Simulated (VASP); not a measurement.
# In14Ga (a cell with a defect) in VASP: single point with PBEsol

Aim: the single point of In14Ga (a cell with a defect) with PBEsol.

All numbers are computed with VASP 6.6.1; they aren't measurements. Logs are shortened: lines on timing, memory, paths and dates and some standing lists are left out, and cuts for length are marked.

## Step 1: The cell of the first run

The cell holds a defect, 15 atoms: a = 7.452 Å, b = 7.452 Å, c = 7.452 Å, α = 90.00°, β = 90.00°, γ = 90.00°.

## Step 2: Single point, PBEsol

File INCAR:

```
PREC     = Accurate       # precision mode
ENCUT    = 520            # plane-wave cutoff, eV
EDIFF    = 1E-6           # SCF threshold, eV
ISMEAR   = 0              # smearing method
SIGMA    = 0.1            # smearing width, eV
LREAL    = Auto         
LASPH    = True           # aspherical terms in the spheres
NELM     = 80             # most SCF steps
ALGO     = Normal         # electronic algorithm
ISIF     = 2              # what is computed and relaxed
LWAVE    = False          # write WAVECAR
LCHARG   = True           # write CHGCAR
GGA      = PS             # functional
LELF     = True           # ELF
LVHAR    = True         
NBANDS   = 110            # bands
```

File KPOINTS:

```
regular mesh
0
Gamma
  3 3 3
```

File POSCAR:

```
In14Ga
1.0
    7.4517846848      0.0000000000      0.0000000000
    0.0000000000      7.4517846848      0.0000000000
    0.0000000000      0.0000000000      7.4517846848
Ga In
1 14
Direct
    0.2224100763      0.2224100763      0.2224100763
    0.5092385463      0.0046027900      0.0046027900
    0.0046027900      0.5092385463      0.0046027900
    0.0046027900      0.0046027900      0.5092385463
    0.4888840934      0.4888840934      0.0365768754
    0.4888840934      0.0365768754      0.4888840934
    0.7826888788      0.2344131069      0.2344131069
    0.0365768754      0.4888840934      0.4888840934
    0.2344131069      0.7826888788      0.2344131069
    0.2344131069      0.2344131069      0.7826888788
    0.4832333665      0.4832333665      0.4832333665
    0.7554109838      0.7554109838      0.2578187751
    0.7554109838      0.2578187751      0.7554109838
    0.2578187751      0.7554109838      0.7554109838
    0.7414115187      0.7414115187      0.7414115187
```

Potentials or basis: VASP PAW PBE potentials, release 64 (Ga_d, In_d).

Command:

```console
$ cat potpaw_PBE.64/Ga_d/POTCAR potpaw_PBE.64/In_d/POTCAR > POTCAR
$ mpirun -np 1 vasp_std > vasp.out
```

OUTCAR:

```text
PREC = Accurate
   ENCUT = 520
   EDIFF = 1E-6
   ISMEAR = 0
   LREAL = Auto
   LASPH = True
   NELM = 80
   ISIF = 2
   GGA = PS

 ion  position               nearest neighbor table
   1  0.222  0.222  0.222-   5 3.13   6 3.13   8 3.13   2 3.14   3 3.14   4 3.14   7 3.28   9 3.28
                            10 3.28  11 3.37
   2  0.509  0.005  0.005-   1 3.14   9 3.14  10 3.14   7 3.17  12 3.22  13 3.22  14 3.23  15 3.27
                             6 3.62   5 3.62   6 3.85   5 3.85
   3  0.005  0.509  0.005-   1 3.14   7 3.14  10 3.14   9 3.17  12 3.22  14 3.22  13 3.23  15 3.27
                             5 3.62   8 3.62   8 3.85   5 3.85
   4  0.005  0.005  0.509-   1 3.14   7 3.14   9 3.14  10 3.17  13 3.22  14 3.22  12 3.23  15 3.27
                             6 3.62   8 3.62   8 3.85   6 3.85
   5  0.489  0.489  0.037-   1 3.13   7 3.25   9 3.25  12 3.26  10 3.28  11 3.33  13 3.36  14 3.36
                            15 3.45   2 3.62   3 3.62   2 3.85   3 3.85
   6  0.489  0.037  0.489-   1 3.13   7 3.25  10 3.25  13 3.26   9 3.28  11 3.33  12 3.36  14 3.36
                            15 3.45   2 3.62   4 3.62   2 3.85   4 3.85
   7  0.783  0.234  0.234-   4 3.14   3 3.14   2 3.17   5 3.25   6 3.25   1 3.28   8 3.28  11 3.44
                            12 3.58  13 3.58  12 3.89  13 3.89
   8  0.037  0.489  0.489-   1 3.13   9 3.25  10 3.25  14 3.26   7 3.28  11 3.33  13 3.36  12 3.36
                            15 3.45   3 3.62   4 3.62   3 3.85   4 3.85
   9  0.234  0.783  0.234-   4 3.14   2 3.14   3 3.17   5 3.25   8 3.25   1 3.28   6 3.28  11 3.44
                            12 3.58  14 3.58  12 3.89  14 3.89
  10  0.234  0.234  0.783-   2 3.14   3 3.14   4 3.17   6 3.25   8 3.25   1 3.28   5 3.28  11 3.44
                            13 3.58  14 3.58  13 3.89  14 3.89
  11  0.483  0.483  0.483-  12 3.32  13 3.32  14 3.32   5 3.33   6 3.33   8 3.33  15 3.33   1 3.37
                            10 3.44   9 3.44   7 3.44
  12  0.755  0.755  0.258-   2 3.22   3 3.22   4 3.23   5 3.26  11 3.32   8 3.36   6 3.36   9 3.58
                             7 3.58  15 3.61  15 3.85   7 3.89   9 3.89
  13  0.755  0.258  0.755-   2 3.22   4 3.22   3 3.23   6 3.26  11 3.32   8 3.36   5 3.36  10 3.58
                             7 3.58  15 3.61  15 3.85  10 3.89   7 3.89
  14  0.258  0.755  0.755-   3 3.22   4 3.22   2 3.23   8 3.26  11 3.32   5 3.36   6 3.36  10 3.58
                             9 3.58  15 3.61  15 3.85  10 3.89   9 3.89
  15  0.741  0.741  0.741-   2 3.27   3 3.27   4 3.27  11 3.33   5 3.45   8 3.45   6 3.45  12 3.61
                            13 3.61  14 3.61  13 3.85  12 3.85  14 3.85

  LATTYP: Found a simple cubic cell.
 ALAT       =     7.4517846848

  Lattice vectors:

 A1 = (   7.4517846848,   0.0000000000,   0.0000000000)
 A2 = (   0.0000000000,   7.4517846848,   0.0000000000)
 A3 = (   0.0000000000,   0.0000000000,   7.4517846848)

Analysis of symmetry for initial positions (statically):
=====================================================================
 Subroutine PRICEL returns:
 Original cell was already a primitive cell.

 Routine SETGRP: Setting up the symmetry group for a
 simple cubic supercell.

 Subroutine GETGRP returns: Found  6 space group operations
 (whereof  6 operations were pure point group operations)
 out of a pool of 48 trial point group operations.

The static configuration has the point symmetry C_3v.

Analysis of symmetry for dynamics (positions and initial velocities):
=====================================================================
 Subroutine PRICEL returns:
 Original cell was already a primitive cell.

 Routine SETGRP: Setting up the symmetry group for a
 simple cubic supercell.

 Subroutine GETGRP returns: Found  6 space group operations
 (whereof  6 operations were pure point group operations)
 out of a pool of 48 trial point group operations.

The dynamic configuration has the point symmetry C_3v.

 Subroutine INISYM returns: Found  6 space group operations
 (whereof  6 operations are pure point group operations),
 and found     1 'primitive' translations

----------------------------------------------------------------------------------------

                                     Primitive cell

  volume of cell :     413.7909

  direct lattice vectors                    reciprocal lattice vectors
     7.451784685  0.000000000  0.000000000     0.134196041  0.000000000  0.000000000
     0.000000000  7.451784685  0.000000000     0.000000000  0.134196041  0.000000000
[... 57 lines left out ...]

  Shift w.r.t. Gamma in fractional coordinates (k-lattice)
     0.000000000  0.000000000  0.000000000

 Subroutine IBZKPT returns following result:
 ===========================================

 Found      6 irreducible k-points:

 Following reciprocal coordinates:
            Coordinates               Weight
  0.000000  0.000000  0.000000      1.000000
  0.333333  0.000000  0.000000      6.000000
  0.333333  0.333333  0.000000      6.000000
 -0.333333  0.333333  0.000000      6.000000
  0.333333  0.333333  0.333333      2.000000
 -0.333333  0.333333  0.333333      6.000000
   k-points           NKPTS =      6   k-points in BZ     NKDIM =      6   number of bands    NBANDS=    110
   number of dos      NEDOS =    301   number of ions     NIONS =     15
   total plane-waves  NPLWV = 175616
   dimension x,y,z NGX =    56 NGY =   56 NGZ =   56
   dimension x,y,z NGXF=   112 NGYF=  112 NGZF=  112
   ions per type =               1  14
   NGX,Y,Z   is equivalent  to a cutoff of  12.49, 12.49, 12.49 a.u.
   NGXF,Y,Z  is equivalent  to a cutoff of  24.99, 24.99, 24.99 a.u.
 SYSTEM =  unknown system
   PREC   = accura    normal or accurate (medium, high low for compatibility)
   ISTART =      0    job   : 0-new  1-cont  2-samecut
   ICHARG =      2    charge: 1-file 2-atom 10-const
   ISPIN  =      1    spin polarized calculation?
   LNONCOLLINEAR =      F non collinear calculations
   LSORBIT =      F    spin-orbit coupling
   LASPH  =      T    aspherical Exc in radial PAW
   ENCUT  =  520.0 eV  38.22 Ry    6.18 a.u.  13.86 13.86 13.86*2*pi/ulx,y,z
   NELM   =     80;   NELMIN=  2; NELMDL= -5     # of ELM steps
   EDIFF  = 0.1E-05   stopping-criterion for ELM
   LREAL  =      T    real-space projection
   EDIFFG = 0.1E-04   stopping-criterion for IOM
   NSW    =      0    number of steps for IOM
   IBRION =     -1    ionic relax: 0-MD 1-quasi-New 2-CG
   NFREE  =      0    steps in history (QN), initial steepest desc. (CG)
   ISIF   =      2    stress and relaxation
   ISYM   =      2    0-nonsym 1-usesym 2-fastsym
   POTIM  = 0.5000    time-step for ionic-motion
   TEBEG  =    0.0;   TEEND  =   0.0 temperature during run
   PSTRESS=    0.0 pullay stress
   NELECT =     195.0000    total number of electrons
   NUPDOWN=      -1.0000    fix difference up-down
   EMIN   =  10.00;   EMAX   =-10.00  energy-range for DOS
   EFERMI =   0.00;   METHOD = LEGACY
   ISMEAR =     0;   SIGMA  =   0.10  broadening in eV -4-tet -1-fermi 0-gaus
   EFERMI_NEDOS =   21; number of points for ismear=-14 and -15
   IALGO  =     38    algorithm
   IMIX   =      4    mixing-type and parameters
     AMIX     =   0.40;   BMIX     =  1.00
     AMIX_MAG =   1.60;   BMIX_MAG =  1.00
  volume/ion in A,a.u.               =      27.59       186.16
  Fermi-wavevector in a.u.,A,eV,Ry     =   1.273971  2.407455 22.082270  1.623001
  Thomas-Fermi vector in A             =   2.406764
   LORBIT       =      0    0 simple, 1 ext, 2 COOP (PROOUT), +10 PAW based schemes
   GGA     = PS    functional components
   LHFCALC =     F    Hartree Fock is set to
   AEXX    =    0.0000 exact exchange contribution
   IVDW    =     0    specifies the selected vdW correction
   LEPSILON=     F    determine dielectric tensor
   LRPA    =     F    only Hartree local field effects (RPA)
 non-spin polarized calculation
 Gauss-broadening in eV      SIGMA  =   0.10
  energy-cutoff  :      520.00
  volume of cell :      413.79
 maximum number of plane-waves:     11161
   NGX = 27   NGY = 27   NGZ = 27

 number of electron     195.0000003 magnetization

 Free energy of the ion-electron system (eV)
  ---------------------------------------------------
  ext. energy  EPLUGINS =         0.00000000
  ---------------------------------------------------
  free energy    TOTEN  =       -44.14375699 eV

  energy without entropy =      -44.08637210  energy(sigma->0) =      -44.11506454

 E-fermi :   6.3528     XC(G=0): -10.0568

 val. band max:        6.3296019471   @ k =  -0.3333   0.3333   0.0000
 cond. band min:       6.3959181492   @ k =  -0.3333   0.3333   0.3333
 fundamental gap:      0.0663162021
 Fermi energy:         6.3528201637

 k-point     1 :       0.0000    0.0000    0.0000
  band No.  band energies     occupation
      1      -8.3151      2.00000
      2      -8.3151      2.00000
      3      -8.2983      2.00000
      4      -8.2983      2.00000
      5      -8.2928      2.00000
      6      -8.2148      2.00000
[... 661 lines left out ...]
    108       8.2479      0.00000
    109       8.2723      0.00000
 [bands above 109 left out]

------------------------ aborting loop because EDIFF is reached ----------------------------------------

  FORCE on cell =-STRESS in cart. coord.  units (eV):
  Direction    XX          YY          ZZ          XY          YZ          ZX
  --------------------------------------------------------------------------------------
  -------------------------------------------------------------------------------------
  Total       -4.5470346     -4.5470346     -4.5470346      0.1738063      0.1738063      0.1738063
  in kB      -17.6058885    -17.6058885    -17.6058885      0.6729692      0.6729692      0.6729692
  external PRESSURE =     -17.6058885 kB  Pullay stress =       0.0000000 kB

 VOLUME and BASIS-vectors are now :
 -----------------------------------------------------------------------------
  energy-cutoff  :      520.00
  volume of cell :      413.79
      direct lattice vectors                 reciprocal lattice vectors
     7.451784685  0.000000000  0.000000000     0.134196041  0.000000000  0.000000000
     0.000000000  7.451784685  0.000000000     0.000000000  0.134196041  0.000000000
     0.000000000  0.000000000  7.451784685     0.000000000  0.000000000  0.134196041

 POSITION                                       TOTAL-FORCE (eV/Angst)
 -----------------------------------------------------------------------------------
      1.65735      1.65735      1.65735         0.000451      0.000451      0.000451
      3.79474      0.03430      0.03430         0.005166     -0.009908     -0.009908
      0.03430      3.79474      0.03430        -0.009908      0.005166     -0.009908
      0.03430      0.03430      3.79474        -0.009908     -0.009908      0.005166
      3.64306      3.64306      0.27256        -0.000005     -0.000005     -0.012961
      3.64306      0.27256      3.64306        -0.000005     -0.012961     -0.000005
      5.83243      1.74680      1.74680        -0.014854      0.009872      0.009872
      0.27256      3.64306      3.64306        -0.012961     -0.000005     -0.000005
      1.74680      5.83243      1.74680         0.009872     -0.014854      0.009872
      1.74680      1.74680      5.83243         0.009872      0.009872     -0.014854
      3.60095      3.60095      3.60095        -0.010739     -0.010739     -0.010739
      5.62916      5.62916      1.92121        -0.009170     -0.009170      0.019869
      5.62916      1.92121      5.62916        -0.009170      0.019869     -0.009170
      1.92121      5.62916      5.62916         0.019869     -0.009170     -0.009170
      5.52484      5.52484      5.52484         0.031489      0.031489      0.031489
 -----------------------------------------------------------------------------------
    total drift:                                0.038065      0.038065      0.038053

  FREE ENERGIE OF THE ION-ELECTRON SYSTEM (eV)
  ---------------------------------------------------
  free  energy   TOTEN  =       -44.1437569900 eV

  energy  without entropy=      -44.0863720998  energy(sigma->0) =      -44.11506454
```

Wall time 9.1 min (1 thread of Intel Xeon Platinum 8175M at 2.50GHz (Skylake/Cascade Lake), shared host); peak memory 0.49 GiB.

Results:

| Property | Result |
| --- | --- |
| Free energy | -44.1438 eV |
| Pressure | -1.8 GPa |
| Largest force | 0.055 eV/Å |
| Band gap on the k mesh | zero (an odd number of electrons rules out a gap without spin polarisation) |

Forces on the atoms (eV/Å):
```
Ga   0.000  0.000  0.000
In   0.005 -0.010 -0.010
In  -0.010  0.005 -0.010
In  -0.010 -0.010  0.005
In   0.000  0.000 -0.013
In   0.000 -0.013  0.000
In  -0.015  0.010  0.010
In  -0.013  0.000  0.000
In   0.010 -0.015  0.010
In   0.010  0.010 -0.015
In  -0.011 -0.011 -0.011
In  -0.009 -0.009  0.020
In  -0.009  0.020 -0.009
In   0.020 -0.009 -0.009
In   0.031  0.031  0.031
```

Stress tensor (GPa, compression positive):
```
-1.76  0.07  0.07
 0.07 -1.76  0.07
 0.07  0.07 -1.76
```

Levels at points of the mesh, in eV from the Fermi level:
| k point | band 96 | band 97 | band 98 | band 99 | band 100 | band 101 |
| --- | --- | --- | --- | --- | --- | --- |
| (0.00, 0.00, 0.00) | -0.30 | 0.32 | 0.35 | 0.35 | 0.59 | 0.59 |

Caveat: the PAW data sets were made with another functional, which shifts forces and pressure a little; spin-orbit coupling is left out, which moves the levels of the heavy elements.
